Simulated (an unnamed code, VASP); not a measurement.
**Cross-check of Te24Mo11W (Mo0.91W0.09Te2, orthorhombic Td) between VASP and the unnamed code**

Wanted: the spread between two codes on one cell, functional and k mesh. The cell is invented: As first built, before any earlier steps moved the atoms or strained the cell (in the runner's words): 3x1x1 conventional cells of the Te2W type (36 atoms: 11 Mo, 24 Te, 1 W); Mo/W share their sites, one random draw; start lattice of Te2W; atoms moved at random by 0.02 A. It may not be a known or stable phase. Of the first pair: The structure shown is the start of the unnamed-code relaxation below; VASP solves that cell, so the two are compared at the walk's first step.

Method: plane waves, with VASP 6.6.1 beside it; PBE, in the unnamed code.

## Step 1: The starting structure

The cell holds 36 atoms: 11 Mo, 24 Te and 1 W. Cell: a = 10.488 Å, b = 6.282 Å, c = 14.070 Å, α = 90.0°, β = 90.0°, γ = 90.0°. It derives from Te2W (Te2W type, space group 31), repeated 3×1×1. As first built, before any earlier steps moved the atoms or strained the cell (in the runner's words): 3x1x1 conventional cells of the Te2W type (36 atoms: 11 Mo, 24 Te, 1 W); Mo/W share their sites, one random draw; start lattice of Te2W; atoms moved at random by 0.02 A.

## Step 2: unnamed code: relaxation, PBE

The unnamed code runs on its default PAW (the set named soft_2) files.

The two programs are compared at the cell with which this relaxation starts, whose forces are those of its first step.

File input.yaml:

```yaml
crystal:
  lattice:
    - [10.488, 0.0, 0.0]
    - [0.0, 6.282, 0.0]
    - [0.0, 0.0, 14.07]
  atoms:
    - { symbol: Mo, position: [0.00256, 0.45703, 0.01402] }
    - { symbol: Mo, position: [0.1676, 0.54254, 0.51505] }
    - { symbol: Mo, position: [0.16489, 0.09941, 0.00099] }
    - { symbol: Mo, position: [0.99744, 0.89904, 0.4973] }
    - { symbol: Mo, position: [0.33087, 0.45274, 0.01457] }
    - { symbol: Mo, position: [0.49758, 0.54226, 0.51512] }
    - { symbol: Mo, position: [0.49964, 0.09149, 0.99923] }
    - { symbol: Mo, position: [0.33324, 0.90086, 0.49782] }
    - { symbol: Mo, position: [0.66576, 0.45548, 0.01375] }
    - { symbol: Mo, position: [0.83536, 0.53883, 0.51485] }
    - { symbol: Mo, position: [0.83502, 0.09764, 0.99984] }
    - { symbol: Te, position: [0.16688, 0.7061, 0.90176] }
    - { symbol: Te, position: [0.00015, 0.29843, 0.4013] }
    - { symbol: Te, position: [0.00164, 0.64448, 0.65419] }
    - { symbol: Te, position: [0.17048, 0.35833, 0.1534] }
    - { symbol: Te, position: [0.16681, 0.15014, 0.61043] }
    - { symbol: Te, position: [0.0013, 0.85149, 0.11165] }
    - { symbol: Te, position: [0.00274, 0.19765, 0.86029] }
    - { symbol: Te, position: [0.16578, 0.80061, 0.35831] }
    - { symbol: Te, position: [0.4989, 0.70528, 0.90478] }
    - { symbol: Te, position: [0.33552, 0.28989, 0.40237] }
    - { symbol: Te, position: [0.33457, 0.63776, 0.65444] }
    - { symbol: Te, position: [0.49981, 0.3599, 0.15608] }
    - { symbol: Te, position: [0.49938, 0.14713, 0.61034] }
    - { symbol: Te, position: [0.33624, 0.85034, 0.11027] }
    - { symbol: Te, position: [0.33401, 0.19942, 0.85972] }
    - { symbol: Te, position: [0.49788, 0.80016, 0.35937] }
    - { symbol: Te, position: [0.83556, 0.70798, 0.90347] }
    - { symbol: Te, position: [0.66794, 0.29302, 0.405] }
    - { symbol: Te, position: [0.66666, 0.64596, 0.65327] }
    - { symbol: Te, position: [0.83399, 0.35053, 0.15221] }
    - { symbol: Te, position: [0.83275, 0.14543, 0.61093] }
    - { symbol: Te, position: [0.67095, 0.84905, 0.10981] }
    - { symbol: Te, position: [0.66706, 0.20137, 0.85975] }
    - { symbol: Te, position: [0.83294, 0.80244, 0.36074] }
    - { symbol: W, position: [0.6647, 0.90025, 0.50005] }
kpoints:
  mp_grid: { grid: [2, 4, 2], shift: [0.5, 0.5, 0.5] }
hamiltonian:
  xc: pbe
scf:
  occupations: { method: methfessel_paxton, width: 0.15 }
output:
  forces: true
  stress: true
relax:
  f_tol: 0.02
  max_steps: 45
  cell: { stress_tol: 0.1 }
```

Started as:

```console
dft run input.yaml --threads 8 --pin off --max-ram 15360MiB --backend cpu --events-out ev --progress --plain --runs-dir out
```

Numbers of over 12 decimals in the logs are rounded to 6 here.

What it wrote:

```text
The last accepted step is kept in <dir> (removed where the run ends without a failure and the disk answers)
Engine: dft, x86_64-unknown-linux-gnu
Pseudopotentials: kind: paw
Pseudopotential: Mo, paw, valence charge 14, recommended cutoff 420 eV (normal), Mo.paw
Pseudopotential: Te, paw, valence charge 16, recommended cutoff 420 eV (normal), Te.paw
Pseudopotential: W, paw, valence charge 14, recommended cutoff 420 eV (normal), W.paw
Functional definition: PBE
  parameter kappa = 0.804
  parameter beta = 0.066725
  exchange = pbe_x(kappa = kappa, mu = beta*pi^2/3)
  correlation = pbe_c(beta = beta)
Crystal: 36 atoms, lattice volume = 927.011 Å³
Basis set: ecut = 420 eV, 18177 PW (Γ), exchange–correlation on 144×90×192 points (8 copies of the dense FFT grid, shifted against one another)
Bands: 332, of which v1, the nominal top of the filled ones, is band 276 counted from 1 (275 counted from 0)
Symmetry: 1 space group operations
Space group: P1 (ITA 1), of the structure as read, at distance tolerance 9.8e-5 Å
k-points: 8 of 16 (time reversal used)
Non-local potential: Mo, projectors of the file, l = 0: 3, l = 1: 2, l = 2: 2, l = 3: 1
Non-local potential: Te, projectors of the file, l = 0: 2, l = 1: 2, l = 2: 2, l = 3: 2
Non-local potential: W, projectors of the file, l = 0: 3, l = 1: 2, l = 2: 2, l = 3: 1
PAW form: soft (Blöchl's): semilocal exchange-correlation on the pseudo side does not see the compensation charge
PAW one-centre angular grid: Mo, 590 points (default); XC on 64 Gauss nodes
PAW one-centre angular grid: Te, 590 points (default); XC on 64 Gauss nodes
PAW one-centre angular grid: W, 590 points (default); XC on 64 Gauss nodes
Initial density: superposition of atomic densities (neutral atoms: chi_scale 0, normalization atom), corrected by the library's trained network
Initial wavefunctions: pseudopotential atomic-orbital guess
Functional: x = pbe(κ = 0.804, μ = 0.219515), c = pbe(β = 0.066725)
SCF iter   1: F=—  HF=-232428.114508 eV  |F-HF|=—  |Δ(HF+E_count)|=         —  Δρ=4.85e-3  dr2=3.06e-1  ethr=1.77e-3  ⟨swp⟩=6.0  Hψ=11147  notcnv=0  defer=4
preconditioner: auto → LDOS  [metal: Δε(μ)=0.069 eV  Ē_g=7.138 eV  σ=0.150 eV  W_gap=0.38  n_scr=254 (ndim 8)  ℏωp=17.9 eV  f_vac=0.033  D(μ)=8.92/eV (n_scr^D=38)  β→1.0]
SCF iter   2: F=—  HF=-232428.237064 eV  |F-HF|=—  |Δ(HF+E_count)|=   1.23e-1  S|Δr|=    0.00e0  Δρ=5.15e-3  dr2=9.46e-1  ethr=5.55e-5  ⟨swp⟩=2.0  Hψ=3721  notcnv=0  defer=8
SCF iter   3: F=—  HF=-232428.148301 eV  |F-HF|=—  |Δ(HF+E_count)|=   8.88e-2  S|Δr|=    0.00e0  Δρ=1.61e-3  dr2=7.85e-2  ethr=5.55e-5  ⟨swp⟩=2.0  Hψ=3005  notcnv=0  defer=8
SCF iter   4: F=—  HF=-232428.140194 eV  |F-HF|=—  |Δ(HF+E_count)|=   8.11e-3  S|Δr|=    0.00e0  Δρ=3.58e-4  dr2=3.97e-3  ethr=1.42e-5  ⟨swp⟩=2.0  Hψ=2929  notcnv=0  defer=8
SCF iter   5: F=—  HF=-232428.139780 eV  |F-HF|=—  |Δ(HF+E_count)|=   4.13e-4  S|Δr|=    0.00e0  Δρ=1.48e-4  dr2=5.95e-4  ethr=7.19e-7  ⟨swp⟩=2.0  Hψ=3067  notcnv=0  defer=8
SCF iter   6: F=—  HF=-232428.139747 eV  |F-HF|=—  |Δ(HF+E_count)|=   3.38e-5  S|Δr|=    0.00e0  Δρ=2.84e-5  dr2=2.70e-5  ethr=1.08e-7  ⟨swp⟩=2.0  Hψ=2825  notcnv=0  defer=8
SCF iter   7: F=—  HF=-232428.140467 eV  |F-HF|=—  |Δ(HF+E_count)|=   7.20e-4  S|Δr|=    0.00e0  Δρ=1.36e-5  dr2=7.33e-6  ethr=4.89e-9  ⟨swp⟩=2.0  Hψ=3331  notcnv=0  defer=8
SCF iter   8: F=—  HF=-232428.140467 eV  |F-HF|=—  |Δ(HF+E_count)|=   1.04e-8  S|Δr|=    0.00e0  Δρ=6.23e-6  dr2=1.54e-6  ethr=1.33e-9  ⟨swp⟩=2.0  Hψ=2880  notcnv=0  defer=8
SCF iter   9: F=—  HF=-232428.140467 eV  |F-HF|=—  |Δ(HF+E_count)|=   1.10e-7  S|Δr|=    0.00e0  Δρ=2.19e-6  dr2=1.57e-7  ethr=2.78e-10  ⟨swp⟩=2.0  Hψ=2987  notcnv=0  defer=8
SCF iter  10: F=-232428.140467 eV  HF=-232428.140467 eV  |F-HF|=1.32e-8  |Δ(HF+E_count)|=   9.37e-9  S|Δr|=    0.00e0  Δρ=9.45e-7  dr2=1.96e-8  ethr=1.81e-11  ⟨swp⟩=4.0  Hψ=6033  notcnv=0
SCF 1 converged in 10 iterations: F = -232428.140467 eV  dr2 = 1.96e-8
  greatest PAW one-centre occupation: 0.999 electrons in one spin orbital (limit 2), on the W atom at site 35 (counted from 0), in its partial waves of l = 0
relax step   1: F+E_penalty+E_count = -232428.14046664 eV  Δ(F+E_penalty+E_count) = +0.000e0 eV  max|allowed force component| = 7.255e-1 eV/Å  Δτ_max = 0.0000 Å  P = +1.874 GPa  Ω = 927.011 Å³  (10 SCF iters, dr2 threshold 1.00e-7 eV, accepted)
Crystal: 36 atoms, lattice volume = 1025.272 Å³
Basis set: ecut = 420 eV, 20025 PW (Γ), exchange–correlation on 144×90×192 points (8 copies of the dense FFT grid, shifted against one another)
Initial density: handed on by an earlier stage of this run
Initial wavefunctions: those handed on with the density
iter 1 solved again at ethr=1.93e-4 eV; its pass at ethr=3.10e-3 eV (dr2=1.06e0 eV) is discarded
[...]
SCF iter   4: F=—  HF=-232428.765283 eV  |F-HF|=—  |Δ(HF+E_count)|=   2.56e-4  S|Δr|=    0.00e0  Δρ=4.14e-6  dr2=1.41e-7  ethr=3.03e-10  ⟨swp⟩=2.0  Hψ=3408  notcnv=0
SCF iter   5: F=—  HF=-232428.765288 eV  |F-HF|=—  |Δ(HF+E_count)|=   4.38e-6  S|Δr|=    0.00e0  Δρ=1.98e-6  dr2=1.32e-7  ethr=2.55e-11  ⟨swp⟩=2.0  Hψ=4816  notcnv=0
[...]
SCF converged after 9 iterations
Stability not checked: this state was not tested for a lower state beside it, because cold or Methfessel-Paxton smearing, or corrected tetrahedra, fill the levels in a way that the test cannot read (fill_not_monotonic; see scf.lower_state_search)
Free energy (F): -232428.765288 eV
Harris-Foulkes:  -232428.765288 eV  (|F-HF|=2.91e-11)
Internal energy: -232428.812454 eV  (E = F + TS)
E sigma→0 (E₀):  -232428.777079 eV
Entropy (-TS):   0.047166 eV (1.310 meV/atom)
Fermi energy:    10.211381 eV
Step filling:    the computed levels leave a gap of 0.2798 eV = 1.9 smearing widths at the electron count; against every level under it full and every level over it empty, smearing changes F+E_penalty+E_count by +14.812 meV and its σ→0 estimate by +3.020 meV
--- Per-component energies (eV) ---
  E_band       = -8264.100781
  E_kinetic    = 9638.344365
  E_local      = -61751.650355  (includes V_loc(G=0)·N_el)
  E_nonlocal   = -5864.323323
  E_hartree    = 32904.688599
  E_xc         = -5266.949738
  E_vxc        = -5255.746339  (∫ρ·V_xc dr)
  E_paw        = -155681.715906  (= ΣΔE_a)
  E_vpaw       = -10840.099856  (= ΣTr[D̂ρ^β])
  E_aug_tail   = -0.003937  (compensation charges beyond the density's cutoff)
  E_ewald      = -46407.202160
  E_smearing   = 0.047166  (= −TS)
  E_closure    = 0.000000  (closes the sum)
  Σ components = -232428.765288   (vs F -232428.765288, Δ=0.00e0)
--- Forces (eV/Å), atoms counted from 1 ---
  atom   1  Mo    -0.00022388    -0.00512985    -0.00305188
  atom   2  Mo     0.00043856     0.00625730    -0.00305968
  atom   3  Mo     0.00013945     0.00438183     0.00273517
  atom   4  Mo    -0.00277476    -0.00366973     0.00285174
  atom   5  Mo     0.00010989    -0.00507664    -0.00277962
  atom   6  Mo    -0.00070570     0.00751623    -0.00433193
  atom   7  Mo    -0.00015182     0.00422574     0.00253550
  atom   8  Mo     0.00343185    -0.00412881     0.00257455
  atom   9  Mo    -0.00010959    -0.00494505    -0.00287058
  atom  10  Mo     0.00038993     0.00743739    -0.00429705
  atom  11  Mo    -0.00006132     0.00386493     0.00300840
  atom  12  Te    -0.00011928    -0.00113452    -0.00108972
  atom  13  Te    -0.00032241     0.00076269    -0.00046942
  atom  14  Te     0.00045862     0.00153000    -0.00110367
  atom  15  Te     0.00034655    -0.00176525    -0.00115623
  atom  16  Te    -0.00010029     0.00082468     0.00134221
  atom  17  Te    -0.00030076    -0.00014735     0.00175518
  atom  18  Te    -0.00029007     0.00059883     0.00099510
  atom  19  Te    -0.00010511    -0.00155677     0.00167592
  atom  20  Te     0.00006854    -0.00137080    -0.00148864
  atom  21  Te     0.00009252     0.00100589    -0.00052521
  atom  22  Te    -0.00053721     0.00174663    -0.00121460
  atom  23  Te     0.00029762    -0.00169874    -0.00112643
  atom  24  Te    -0.00044125    -0.00097195     0.00158888
[...]
atom  29  Te     0.00015071     0.00081203    -0.00157532
  atom  30  Te     0.00002358     0.00316322    -0.00119826
  atom  31  Te    -0.00013605    -0.00156537    -0.00100589
  atom  32  Te     0.00038736    -0.00091928     0.00155157
  atom  33  Te    -0.00009039    -0.00051758     0.00153744
  atom  34  Te    -0.00001250     0.00080420     0.00091489
  atom  35  Te     0.00086360    -0.00121474     0.00064419
  atom  36  W     -0.00036575    -0.00739076     0.00497195
  max |Σ_I F_I| component: 2.72e-6 eV/Å
--- Stress (GPa, compression-positive) ---
       -0.017320      -0.000026      -0.000200
       -0.000026      -0.024919       0.000881
       -0.000200       0.000881      -0.008611
  P = ⅓ Tr σ = -0.0169 GPa (-0.169 kbar)
--- Relaxed structure (10 steps of the walk, 9 accepted, 2 SCFs on fresh bases) ---
  F+E_penalty+E_count = -232428.76528799 eV   max|allowed force component| = 7.516e-3 eV/Å   (the final SCF, on the basis selected at the relaxed cell)
  cell:  # Å, volume = 1052.7051 Å³
    - [10.429910, -9.598157365597634e-6, 0.00105051]
    - [-5.749010733284167e-6, 6.365106, 0.0019163]
    - [0.0014093, 0.00429201, 15.856984]
  atoms:
    - { symbol: Mo, position: [0.000416659, 0.446848, 0.013380] }
    - { symbol: Mo, position: [0.167065, 0.551740, 0.513215] }
    - { symbol: Mo, position: [0.167068, 0.085751, 0.000412467] }
    - { symbol: Mo, position: [1.001257, 0.912864, 0.500266] }
    - { symbol: Mo, position: [0.333717, 0.446846, 0.013385] }
    - { symbol: Mo, position: [0.500796, 0.551855, 0.513427] }
    - { symbol: Mo, position: [0.500402, 0.085752, 1.000422] }
    - { symbol: Mo, position: [0.332885, 0.912867, 0.500274] }
    - { symbol: Mo, position: [0.667069, 0.446850, 0.013379] }
    - { symbol: Mo, position: [0.833356, 0.551856, 0.513423] }
    - { symbol: Mo, position: [0.833748, 0.085757, 1.000411] }
    - { symbol: Te, position: [0.167100, 0.695689, 0.914201] }
    - { symbol: Te, position: [0.00043437, 0.303270, 0.414101] }
    - { symbol: Te, position: [0.000529409, 0.655519, 0.637386] }
    - { symbol: Te, position: [0.167025, 0.342768, 0.137541] }
    - { symbol: Te, position: [0.167043, 0.161303, 0.599648] }
    - { symbol: Te, position: [0.000381398, 0.836877, 0.099559] }
    - { symbol: Te, position: [0.000448343, 0.189709, 0.876268] }
    - { symbol: Te, position: [0.167114, 0.809002, 0.375936] }
    - { symbol: Te, position: [0.500418, 0.695697, 0.914221] }
    - { symbol: Te, position: [0.333769, 0.303262, 0.414108] }
    - { symbol: Te, position: [0.333541, 0.655498, 0.637387] }
    - { symbol: Te, position: [0.500359, 0.342805, 0.137531] }
    - { symbol: Te, position: [0.500294, 0.160623, 0.599362] }
    - { symbol: Te, position: [0.333699, 0.836881, 0.099565] }
    - { symbol: Te, position: [0.333775, 0.189695, 0.876276] }
    - { symbol: Te, position: [0.499882, 0.809474, 0.375896] }
    - { symbol: Te, position: [0.833772, 0.695689, 0.914213] }
    - { symbol: Te, position: [0.667100, 0.302007, 0.414079] }
    - { symbol: Te, position: [0.667041, 0.655251, 0.638247] }
    - { symbol: Te, position: [0.833705, 0.342787, 0.137526] }
    - { symbol: Te, position: [0.833809, 0.160627, 0.599362] }
    - { symbol: Te, position: [0.667051, 0.836871, 0.099567] }
    - { symbol: Te, position: [0.667104, 0.189670, 0.876278] }
    - { symbol: Te, position: [0.834340, 0.809470, 0.375887] }
    - { symbol: W, position: [0.667085, 0.911028, 0.500330] }
```

Elapsed: 13 min, on 8 threads of Intel Xeon at 2.70GHz, shared host; peak memory 11 GiB.

(Part 1 of 2 ends here.)

[Lines on the potential files, build, host, timing and source positions are cut from VASP's logs without a mark.]

[Logs are printed without paths, hosts, clocks, repeated set-up lines and the standing remarks that a program may print on its own settings, such as how far it seeks lower states.]

[Hosts, paths, dates, database ids (printed as entryN), source tags and the programs' standing remarks are cut or masked in the printed files.]

[VASP runs that did not converge can be left out without a line of their own.]
